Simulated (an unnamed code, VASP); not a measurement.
# CeMg in two plane-wave programs

One calculation is typed for both programs; each brings its own data sets. How far apart do they land? The two relaxations start from unlike cells of this crystal (the structure described is the unnamed code's start), so only their ends are compared.

Program: the unnamed code. Level of theory: plane waves, with VASP 6.6.1 beside it; PBE with D3(BJ). Results are calculated unless marked as measured.

**1. Starting point**

It takes space group Pm-3m (No. 221, cubic). Conventional cell: a = 3.898 Å, b = 3.898 Å, c = 3.898 Å, α = 90.00°, β = 90.00°, γ = 90.00°. Nearest to Ce lie 8 Mg at 3.38 Å. Nearest to Mg lie 8 Ce at 3.38 Å. Farther neighbours are not listed.

**2. VASP: relaxation of cell and atoms, PBE with D3(BJ)**

The relaxed volume is the usual yardstick between codes: in a stiff, nearly cubic crystal its relative difference is about their pressure difference at one cell divided by the bulk modulus.

Lines of VASP's logs that name or quote its potential files are left out.

Contents of INCAR:

```
SYSTEM = CeMg
PREC = Accurate
ENCUT = 600
EDIFF = 1E-07
NELM = 200
ISMEAR = 0
SIGMA = 0.1
LREAL = .FALSE.
ALGO = Normal
GGA = PE
IVDW = 12
NBANDS = 13
LASPH = .TRUE.
LORBIT = 11
LWAVE = .FALSE.
LCHARG = .FALSE.
ISIF = 3
IBRION = 2
NSW = 80
EDIFFG = -0.005
GGA_COMPAT = .FALSE.
NELMIN = 4
LMAXMIX = 6
```

Contents of POSCAR:

```
CeMg
1.0
    3.7512774304      0.0000000000      0.0000000000
    0.0000000000      3.7512774304      0.0000000000
    0.0000000000      0.0000000000      3.7512774304
Ce Mg
1 1
Direct
    0.5000000000      0.5000000000      0.5000000000
    0.0000000000      0.0000000000      0.0000000000
```

Contents of KPOINTS:

```
Automatic mesh
0
Gamma
10 10 10
0 0 0
```

Potentials, in the order of the species: Ce and Mg (PBE family, release 64).

Started as:

```
$ mpirun -np 1 vasp_std
```

Numbers of over 12 decimals in the logs are rounded to 6 here.

The program printed:

```text
[banner, memory and clock lines left out]
running    1 mpi-ranks, on    1 nodes
 distrk:  each k-point on    1 cores,    1 groups
 distr:  one band on    1 cores,    1 groups

 POSCAR found type information on POSCAR CeMg
 POSCAR found :  2 types and       2 ions
 LDA part: xc-table for (Slater+PW92), standard interpolation
 POSCAR, INCAR and KPOINTS ok, starting setup
 FFT: planning ... GRIDC
 FFT: planning ... GRID_SOFT
 FFT: planning ... GRID
 WAVECAR not read
 entering main loop
       N       E                     dE             d eps       ncg     rms          rms(c)
DAV:   1     0.128042763105E+03    0.12804E+03   -0.63716E+03  1456   0.127E+03
DAV:   2     0.479436661348E+01   -0.12325E+03   -0.11680E+03  2028   0.197E+02
DAV:   3    -0.670920526701E+01   -0.11504E+02   -0.11125E+02  1571   0.861E+01
DAV:   4    -0.751011032115E+01   -0.80091E+00   -0.77556E+00  2716   0.188E+01
DAV:   5    -0.753824069918E+01   -0.28130E-01   -0.28024E-01  2266   0.343E+00    0.544E+00
DAV:   6    -0.951970935321E+01   -0.19815E+01   -0.27278E+01  2398   0.193E+01    0.174E+01
DAV:   7    -0.732219565314E+01    0.21975E+01   -0.14151E+01  2563   0.213E+01    0.363E+00
DAV:   8    -0.724789003504E+01    0.74306E-01   -0.97864E-01  2279   0.504E+00    0.109E+00
DAV:   9    -0.724656576246E+01    0.13243E-02   -0.13003E-01  2666   0.147E+00    0.415E-01
DAV:  10    -0.724785911404E+01   -0.12934E-02   -0.33166E-03  2364   0.343E-01    0.122E-01
DAV:  11    -0.724792896142E+01   -0.69847E-04   -0.43765E-04  2552   0.107E-01    0.144E-01
DAV:  12    -0.724775323742E+01    0.17572E-03   -0.12319E-03  2633   0.197E-01    0.188E-02
DAV:  13    -0.724775451537E+01   -0.12780E-05   -0.33745E-05  2481   0.347E-02    0.464E-03
DAV:  14    -0.724775542047E+01   -0.90510E-06   -0.36893E-06  2742   0.781E-03    0.576E-03
DAV:  15    -0.724775506164E+01    0.35883E-06   -0.15421E-06  2646   0.678E-03    0.872E-04
DAV:  16    -0.724775502803E+01    0.33613E-07   -0.30312E-08  1306   0.120E-03
   1 F= -.80097373E+01 E0= -.80028125E+01  d E =-.800974E+01
 curvature:   0.00 expect dE= 0.000E+00 dE for cont linesearch  0.000E+00
 trial: gam= 0.00000 g(F)=  0.000E+00 g(S)=  0.762E-05 ort = 0.000E+00 (trialstep = 0.100E+01)
 search vector abs. value=  0.762E-05
 bond charge predicted
       N       E                     dE             d eps       ncg     rms          rms(c)
DAV:   1    -0.724755488823E+01    0.20017E-03   -0.35873E-03  2455   0.440E-01    0.198E-01
DAV:   2    -0.725158427390E+01   -0.40294E-02   -0.44077E-02  2529   0.109E+00    0.679E-01
DAV:   3    -0.724717706350E+01    0.44072E-02   -0.28110E-02  2524   0.897E-01    0.236E-02
DAV:   4    -0.724718886119E+01   -0.11798E-04   -0.16736E-04  1972   0.709E-02    0.147E-02
DAV:   5    -0.724718844114E+01    0.42004E-06   -0.34572E-05  2482   0.270E-02    0.595E-03
DAV:   6    -0.724718855728E+01   -0.11613E-06   -0.71983E-07  1993   0.491E-03    0.606E-03
DAV:   7    -0.724718844554E+01    0.11173E-06   -0.19705E-07  1911   0.297E-03    0.408E-03
DAV:   8    -0.724718881661E+01   -0.37107E-06   -0.15433E-06  2554   0.764E-03    0.321E-03
DAV:   9    -0.724718876633E+01    0.50277E-07   -0.21869E-07  1951   0.321E-03
   2 F= -.80097428E+01 E0= -.80028344E+01  d E =-.543026E-05
 trial-energy change:   -0.000005  1 .order   -0.000005   -0.000008   -0.000002
 step:   1.2054(harm=  1.3652)  dis= 0.00000  next Energy=    -8.009743 (dE=-0.564E-05)
 reached required accuracy - stopping structural energy minimisation
```

From OUTCAR (step 2):

```text
ion  position               nearest neighbor table
   1  0.500  0.500  0.500-   2 3.25   2 3.25   2 3.25   2 3.25   2 3.25   2 3.25   2 3.25   2 3.25

  LATTYP: Found a simple cubic cell.
 ALAT       =     3.7512774304

 Subroutine GETGRP returns: Found 48 space group operations
 (whereof 48 operations were pure point group operations)

The static configuration has the point symmetry O_h .

 Found     56 irreducible k-points:

   k-points           NKPTS =     56   k-points in BZ     NKDIM =     56   number of bands    NBANDS=     13

   dimension x,y,z NGX =    30 NGY =   30 NGZ =   30
   dimension x,y,z NGXF=    60 NGYF=   60 NGZF=   60

   ENCUT  =  600.0 eV  44.10 Ry    6.64 a.u.   7.49  7.49  7.49*2*pi/ulx,y,z

   NELECT =      14.0000    total number of electrons

 k-points in reciprocal lattice and weights: Automatic mesh
   0.00000000  0.00000000  0.00000000       0.001
   0.10000000  0.00000000  0.00000000       0.006
   0.20000000  0.00000000  0.00000000       0.006
   0.30000000  0.00000000  0.00000000       0.006
   0.40000000  0.00000000  0.00000000       0.006
   0.50000000  0.00000000  0.00000000       0.003
   0.10000000  0.10000000  0.00000000       0.012
   0.20000000  0.10000000  0.00000000       0.024
   0.30000000  0.10000000  0.00000000       0.024
[...]
0.50000000  0.50000000  0.40000000       0.006
   0.50000000  0.50000000  0.50000000       0.001

 Edisp (eV)   -0.76198

 average (electrostatic) potential at core
       1 -78.6235       2 -35.3060

 E-fermi :   5.6552

 k-point     1 :       0.0000    0.0000    0.0000
  band No.  band energies     occupation
    ...
      3     -11.5473      2.00000
      4     -11.5473      2.00000
      5       0.5955      2.00000
      6       4.8748      2.00000
      7       4.8748      2.00000
      8       5.8965      0.00064
      9       5.8965      0.00064
     10       5.8965      0.00064
     11       5.9485      0.00003
     12       5.9485      0.00003
    ...

 k-point     2 :       0.1000    0.0000    0.0000
  band No.  band energies     occupation
    ...
      3     -11.5412      2.00000
      4     -11.5412      2.00000
      5       0.7552      2.00000
      6       4.9302      2.00000
      7       4.9766      2.00000
      8       5.8938      0.00074
      9       5.9017      0.00049
     10       5.9017      0.00049
     11       5.9189      0.00019
     12       5.9556      0.00002
    ...

 k-point     3 :       0.2000    0.0000    0.0000
  band No.  band energies     occupation
    ...
      3     -11.5253      2.00000
      4     -11.5253      2.00000
      5       1.1987      2.00000
      6       5.0852      2.00000
      7       5.1638      2.00000
      8       5.8334      0.01173
      9       5.8846      0.00118
     10       5.9135      0.00026
     11       5.9135      0.00026
     12       5.9814      0.00000
    ...

 Edisp (eV)   -0.76255

  Total      -0.00275    -0.00275    -0.00275    -0.00000    -0.00000    -0.00000
  in kB      -0.08339    -0.08339    -0.08339    -0.00000    -0.00000    -0.00000
  external pressure =       -0.08 kB  Pullay stress =        0.00 kB

  energy-cutoff  :      600.00
  volume of cell :       52.75
      direct lattice vectors                 reciprocal lattice vectors
     3.750348862 -0.000000000 -0.000000000     0.266641861 -0.000000000 -0.000000000
     0.000000000  3.750348862 -0.000000000     0.000000000  0.266641861  0.000000000
     0.000000000 -0.000000000  3.750348862     0.000000000  0.000000000  0.266641861

 POSITION                                       TOTAL-FORCE (eV/Angst)
 -----------------------------------------------------------------------------------
      1.87517      1.87517      1.87517         0.000000     -0.000000      0.000000
      0.00000      0.00000      0.00000        -0.000000      0.000000      0.000000
 -----------------------------------------------------------------------------------
    total drift:                                0.000000      0.000000     -0.000000

  FREE ENERGIE OF THE ION-ELECTRON SYSTEM (eV)
  ---------------------------------------------------
  free  energy   TOTEN  =        -8.0097427766 eV

  energy  without entropy=       -7.9959259326  energy(sigma->0) =       -8.00283435

 reached required accuracy - stopping structural energy minimisation

 total charge
# of ion       s       p       d       f       tot
--------------------------------------------------
    1        2.069   5.645   0.958   0.977   9.648
    2        0.253   0.141   0.015   0.000   0.409
--------------------------------------------------
tot          2.322   5.785   0.973   0.977  10.057

[... 3 further parts left out ...]
```

CONTCAR:

```
CeMg
   1.00000000000000
     3.7503488617346661   -0.0000000000000000   -0.0000000000000000
     0.0000000000000000    3.7503488617346661   -0.0000000000000000
     0.0000000000000000   -0.0000000000000000    3.7503488617346661
  Ce              Mg
     1     1
Direct
     0.5000000000000000    0.5000000000000000    0.5000000000000000
     0.0000000000000000    0.0000000000000000    0.0000000000000000
```

This run has no spin polarisation, so a moment on Ce, if there is one, isn't seen. Without U or exact exchange, f electrons of an open shell come out too delocalised. Dispersion corrections of this kind ignore metallic screening and tend to overbind metals.

**3. The unnamed code: relaxation of cell and atoms, PBE with D3(BJ)**

The unnamed code runs on its default PAW (the set named soft_2) files.

Its own start cell and the same functional, mesh and smearing now go to the unnamed code, which takes its cutoff from its data sets.

Contents of input.yaml:

```yaml
crystal:
  lattice:
    - [3.898, 0.0, 0.0]
    - [0.0, 3.898, 0.0]
    - [0.0, 0.0, 3.898]
  atoms:
    - { symbol: Ce, position: [0.5, 0.5, 0.5] }
    - { symbol: Mg, position: [0.0, 0.0, 0.0] }
kpoints:
  mp_grid: { grid: [10, 10, 10] }
hamiltonian:
  xc: pbe
  dispersion: d3bj
scf:
  occupations: { method: gaussian, width: 0.1 }
output:
  forces: true
  stress: true
  eigenvalues: true
relax:
  adjacent_minimum: "off"
  f_tol: 0.005
  max_steps: 60
  cell: { stress_tol: 0.03 }
```

Started as:

```
$ dft run input.yaml --threads 4 --pin off --max-ram 8192MiB --backend cpu --events-out ev --progress --plain --runs-dir out
```

The program printed:

```text
band count auto-derived: 21 (N_el = 22.0; filled up to band 11; 15 by the electrons, moments and atoms)
Engine: dft, aarch64-unknown-linux-gnu
Pseudopotentials: kind: paw
Pseudopotential: Ce, paw, valence charge 12, recommended cutoff 420 eV (normal), Ce.paw
Pseudopotential: Mg, paw, valence charge 10, recommended cutoff 420 eV (normal), Mg.paw
Functional definition: PBE
  parameter kappa = 0.804
  parameter beta = 0.066725
  exchange = pbe_x(kappa = kappa, mu = beta*pi^2/3)
  correlation = pbe_c(beta = beta)
Crystal: 2 atoms, lattice volume = 59.228 Å³
Basis set: ecut = 420 eV, 1189 PW (Γ), exchange–correlation on 54×54×54 points (8 copies of the dense FFT grid, shifted against one another)
Bands: 21, of which v1, the nominal top of the filled ones, is band 11 counted from 1 (10 counted from 0)
Symmetry: 48 space group operations
Space group: Pm-3m (ITA 221), of the structure as read, at distance tolerance 3.9e-5 Å
k-points: 56 of 1000
Non-local potential: Ce, projectors of the file, l = 0: 3, l = 1: 2, l = 2: 2, l = 3: 3
Non-local potential: Mg, projectors of the file, l = 0: 3, l = 1: 2, l = 2: 1
PAW form: soft (Blöchl's): semilocal exchange-correlation on the pseudo side does not see the compensation charge
PAW one-centre angular grid: Ce, 590 points (default); XC on 64 Gauss nodes
PAW one-centre angular grid: Mg, 110 points (default); XC on 64 Gauss nodes
Initial density: superposition of atomic densities (neutral atoms: chi_scale 0, normalization atom), corrected by the library's trained network
Initial wavefunctions: pseudopotential atomic-orbital guess
Functional: x = pbe(κ = 0.804, μ = 0.219515), c = pbe(β = 0.066725)
SCF iter   1: F=—  HF=-8499.879906 eV  |F-HF|=—  |Δ(HF+E_count)|=         —  Δρ=1.42e-2  dr2=1.29e-1  ethr=1.77e-3  ⟨swp⟩=5.8  Hψ=5195  notcnv=0
preconditioner: auto → Kerker (q_TF=auto, 2.313 Å⁻¹)  [metal: Δε(μ)=0.032 eV  Ē_g=2.270 eV  σ=0.100 eV  W_gap=0.18  n_scr=18 (ndim 8)  ℏωp=11.8 eV  f_vac=0.003  D(μ)=4.18/eV (n_scr^D=32)]
SCF iter   2: F=—  HF=-8499.880627 eV  |F-HF|=—  |Δ(HF+E_count)|=   7.21e-4  Δρ=7.32e-3  dr2=3.67e-2  ethr=5.87e-4  ⟨swp⟩=2.0  Hψ=1798  notcnv=0
SCF iter   3: F=—  HF=-8499.882789 eV  |F-HF|=—  |Δ(HF+E_count)|=   2.16e-3  Δρ=1.13e-3  dr2=5.50e-4  ethr=1.67e-4  ⟨swp⟩=1.2  Hψ=1182  notcnv=0  defer=1
SCF iter   4: F=—  HF=-8499.882682 eV  |F-HF|=—  |Δ(HF+E_count)|=   1.07e-4  Δρ=3.15e-4  dr2=5.30e-5  ethr=2.50e-6  ⟨swp⟩=2.1  Hψ=1712  notcnv=0  defer=1
SCF iter   5: F=—  HF=-8499.882699 eV  |F-HF|=—  |Δ(HF+E_count)|=   1.67e-5  Δρ=1.39e-4  dr2=1.46e-5  ethr=2.41e-7  ⟨swp⟩=1.9  Hψ=1330  notcnv=0  defer=1
SCF iter   6: F=—  HF=-8499.882698 eV  |F-HF|=—  |Δ(HF+E_count)|=   1.13e-6  Δρ=3.80e-5  dr2=6.99e-7  ethr=6.61e-8  ⟨swp⟩=1.6  Hψ=1219  notcnv=0  defer=1
SCF iter   7: F=-8499.882698 eV  HF=-8499.882698 eV  |F-HF|=4.91e-8  |Δ(HF+E_count)|=   7.21e-8  Δρ=1.05e-5  dr2=6.02e-8  ethr=4.55e-10  ⟨swp⟩=6.3  Hψ=5210  notcnv=0
SCF 1 converged in 7 iterations: F = -8499.882698 eV  dr2 = 6.02e-8
  greatest PAW one-centre occupation: 1.000 electrons in one spin orbital (limit 2), on the Mg atom at site 1 (counted from 0), in its partial waves of l = 0
relax step   1: F+E_penalty+E_count = -8499.88269781 eV  Δ(F+E_penalty+E_count) = +0.000e0 eV  max|allowed force component| = 1.348e-29 eV/Å  Δτ_max = 0.0000 Å  P = -3.765 GPa  Ω = 59.228 Å³  (7 SCF iters, dr2 threshold 1.00e-7 eV, accepted)
[...]
relax step   2: F+E_penalty+E_count = -8499.96218291 eV  Δ(F+E_penalty+E_count) = -7.949e-2 eV  max|allowed force component| = 7.420e-30 eV/Å  Δτ_max = 0.0000 Å  P = -0.885 GPa  Ω = 54.008 Å³  energy of the carried Pulay correction = +1.414e-4 eV  (6 SCF iters, dr2 threshold 2.00e-7 eV, accepted)
[...]
relax step   3: F+E_penalty+E_count = -8499.96556011 eV  Δ(F+E_penalty+E_count) = -3.377e-3 eV  max|allowed force component| = 1.052e-30 eV/Å  Δτ_max = 0.0000 Å  P = +0.157 GPa  Ω = 52.584 Å³  energy of the carried Pulay correction = +1.823e-4 eV  (6 SCF iters, dr2 threshold 2.00e-7 eV, accepted)
[...]
relax step   4: F+E_penalty+E_count = -8499.96565308 eV  Δ(F+E_penalty+E_count) = -9.297e-5 eV  max|allowed force component| = 6.282e-30 eV/Å  Δτ_max = 0.0000 Å  P = -0.005 GPa  Ω = 52.793 Å³  energy of the carried Pulay correction = +1.763e-4 eV  (6 SCF iters, dr2 threshold 6.15e-8 eV, accepted)
[...]
relax step   5: F+E_penalty+E_count = -8499.96545835 eV  Δ(F+E_penalty+E_count) = +1.947e-4 eV  max|allowed force component| = 2.638e-30 eV/Å  Δτ_max = 0.0000 Å  P = -0.004 GPa  Ω = 52.793 Å³  stress off target by 4.20e-3 GPa  SCF on the basis re-selected at this cell (its energy is not comparable with the rows above)  (6 SCF iters)
basis re-selected at this cell: Δ(F+E_penalty+E_count) = +1.947e-4 eV, ΔP = +0.001 GPa vs the last step (what re-selecting the basis moved, of the pressure what is left beyond the Pulay correction that the steps carried, after the strain that the cell walked since its last selection, with what the two solves' SCF thresholds leave and, on support functions, any second-order correction that the steps lacked; it is no m [...]
SCF converged after 6 iterations
Free energy (F): -8499.965458 eV
Harris-Foulkes:  -8499.965458 eV  (|F-HF|=5.46e-12)
Internal energy: -8499.951490 eV  (E = F + TS)
E sigma→0 (E₀):  -8499.958474 eV
Entropy (-TS):   -0.013968 eV (-6.984 meV/atom)
Fermi energy:    10.450453 eV
--- Per-component energies (eV) ---
  E_band       = -354.117868
  E_kinetic    = 446.307094
  E_local      = -1980.090301  (includes V_loc(G=0)·N_el)
  E_nonlocal   = 53.880399
  E_hartree    = 700.877421
  E_xc         = -251.821817
  E_vxc        = -284.674402  (∫ρ·V_xc dr)
  E_paw        = -5770.264975  (= ΣΔE_a)
  E_vpaw       = 8.704499  (= ΣTr[D̂ρ^β])
  E_aug_tail   = -0.000004  (compensation charges beyond the density's cutoff)
  E_ewald      = -1698.077110
  E_disp       = -0.762198  (pairwise vdW)
  E_smearing   = -0.013968  (= −TS)
  E_closure    = 0.000000  (closes the sum)
  Σ components = -8499.965458   (vs F -8499.965458, Δ=0.00e0)
--- Forces (eV/Å), atoms counted from 1 ---
  atom   1  Ce     0.00000000     0.00000000     0.00000000
  atom   2  Mg    -0.00000000    -0.00000000    -0.00000000
  max |Σ_I F_I| component: 5.24e-30 eV/Å
--- Stress (GPa, compression-positive) ---
       -0.004204       0.000000       0.000000
        0.000000      -0.004204       0.000000
        0.000000       0.000000      -0.004204
  P = ⅓ Tr σ = -0.0042 GPa (-0.042 kbar)
--- Band table (eV; the first three rows and the last of 56) ---
  k-point 0: bands = [... 7 lower, -6.7520, 5.3925, 9.6695, 9.6695, 10.6919, 10.6919, 10.6919, 10.7432, ... 6 higher]
  k-point 1: bands = [... 7 lower, -6.7460, 5.5523, 9.7247, 9.7713, 10.6892, 10.6971, 10.6971, 10.7137, ... 6 higher]
  k-point 2: bands = [... 7 lower, -6.7302, 5.9961, 9.8796, 9.9591, 10.6281, 10.6798, 10.7089, 10.7089, ... 6 higher]
  k-point 55: bands = [... 7 lower, -7.2201, 8.6888, 8.6888, 8.6888, 10.1757, 10.7514, 10.7514, 10.7514, ... 6 higher]
--- Relaxed structure (4 steps of the walk, 4 accepted, 1 SCFs on fresh bases) ---
  F+E_penalty+E_count = -8499.96545835 eV   max|allowed force component| = 2.638e-30 eV/Å   (the final SCF, on the basis selected at the relaxed cell)
  cell:  # Å, volume = 52.7931 Å³
    - [3.751392, 0, 0]
    - [0, 3.751392, 0]
    - [0, 0, 3.751392]
  atoms:
    - { symbol: Ce, position: [0.5, 0.5, 0.5] }
    - { symbol: Mg, position: [0, 0, 0] }
```

Wall time 4.4 s (4 threads of Arm Neoverse V2, shared host); peak memory 0.4 GiB.

**4. Comparison**

Known differences besides the potentials themselves: the data sets hold 22 valence electrons in the unnamed code (on its default PAW (the set named soft_2) files) and 14 in VASP; the cutoff is 420 eV in the unnamed code and 600 eV in VASP; the unnamed code adds a Pulay correction to the stress that steers its cell, VASP none. Total energies have different zeros and are not compared.

Compared:

| quantity | unnamed code | VASP | difference |
| --- | --- | --- | --- |
| volume (Å³) | 52.79 | 52.75 | +0.08 % |
| edge a after relaxation, in the typed setting (Å) | 3.751 | 3.750 | +0.03 % |

**5. Summary of results**

```json
{"difference in volume (relaxation of cell and atoms, PBE with D3(BJ))": "0.083 %"}
```

What this shows: The difference in volume is 0.083 % (relaxation of cell and atoms, PBE with D3(BJ)), within the 1.2 % picked in this series as the mark of a large difference, as far as the stopping tolerances let one tell. The data sets hold unlike numbers of valence electrons (22 in the unnamed code and 14 in VASP), so part of the differences may come from the potentials. 3 further pairs of this series are not shown here. Such differences can come from data sets, numerical settings and the points named under the comparisons, not from the functional's error against experiment.

[Lines on the potential files, build, host, timing and source positions are cut from VASP's logs without a mark.]

[Logs are printed without paths, hosts, clocks, repeated set-up lines and the standing remarks that a program may print on its own settings, such as how far it seeks lower states.]

[Hosts, paths, dates, database ids (printed as entryN), source tags and the programs' standing remarks are cut or masked in the printed files.]

[VASP runs that did not converge can be left out without a line of their own.]
